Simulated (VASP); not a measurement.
## LaAgSb2: pressure against volume, fitted and tested on a withheld row

System: LaAgSb2, 2 La, 2 Ag and 4 Sb in the cell, space group P4/nmm. From the study “LaAgSb2: structure and properties in VASP”.

Method: r2SCAN; plane waves and PAW (La, Ag, Sb) (VASP 6.6.1). Settings shared by all rows: PAW datasets (La, Ag, Sb), PAW release PBE 64, 5×5×2 k-mesh, ENCUT 400 eV, ISMEAR 0, SIGMA 0.05 eV. Spin-orbit coupling is left out, and with elements this heavy it would split and shift bands near the Fermi level. The k-sampling is coarse for a metal, so the Fermi level, pressures and the shape of the cell carry errors. On so coarse a mesh, imaginary modes of a metal may be numerical noise or a true instability. No search among competing phases was made, and a listed structure need not be the one stable at ambient conditions. All values are for a static lattice at zero temperature.

Each row is one run; the cell is scaled evenly and the fractional positions agree within 0.0002.

Computed values, one withheld:

| volume (Å³/atom) | pressure (GPa) |
| --- | --- |
| 25.256 | 4.904 |
| 25.794 | 3.085 |
| 26.331 | 1.458 |
| 26.869 | ? |
| 27.406 | -1.296 |
| 27.943 | -2.460 |
| 28.481 | -3.585 |

Q: Choose a law, fit it, and give the withheld pressure (volume = 26.869 Å³/atom).

**Law.** The bulk modulus is B = −dP/d ln V, and it changes with volume, so the pressure is fitted as a parabola in u = ln(V/26.869). In symbols, P = c0 + c1 u + c2 u², with pressure in GPa.

**Fit.** Least squares on 6 rows gives c0 = 0.012943, c1 = -69.7124 and c2 = 145.086.

| volume (Å³/atom) | u | computed | fit | computed − fit |
| --- | --- | --- | --- | --- |
| 25.256 | -0.061909 | 4.904 | 4.8849 | 0.0191 |
| 25.794 | -0.040831 | 3.085 | 3.1013 | -0.0163 |
| 26.331 | -0.020226 | 1.458 | 1.4823 | -0.0243 |
| 27.406 | 0.019789 | -1.296 | -1.3098 | 0.0138 |
| 27.943 | 0.039194 | -2.460 | -2.4965 | 0.0365 |
| 28.481 | 0.058264 | -3.585 | -3.5563 | -0.0287 |

At V = 26.869, where u = 0, the slope gives B = −dP/d ln V = 69.7 GPa. The fit crosses zero pressure at u = 1.9e-4, V = 26.87 Å³/atom.

Shape and fractional positions are held, so this modulus can lie above that of a cell free to relax.

**Prediction.** At volume = 26.869 Å³/atom, u = 0, so the law predicts 0.0129 GPa. The computed value is 0.008 GPa, 0.0049 below the prediction. The row lies between fitted rows, so this is an interpolation. The miss is smaller than the rms residual of the fit, 0.0244.

Measured cost of this study's runs, whether or not they are used above (VASP, SCF, r2SCAN, LaAgSb2, 8 atoms, k-mesh 5×5×2, cutoff 400 eV): 7 runs, 68 s to 2.6 min each, on 4 MPI ranks of Intel Xeon Platinum 8488C (Sapphire Rapids), shared host.

[Hosts, paths, dates, database ids (printed as entryN), source tags and the programs' standing remarks are cut or masked in the printed files.]

[A measured line is paired with the nearest computed mode of its activity, which favours agreement.]

[In band tables of VASP the shares of atoms and orbitals are scaled to a sum of 1 inside the atoms' spheres.]
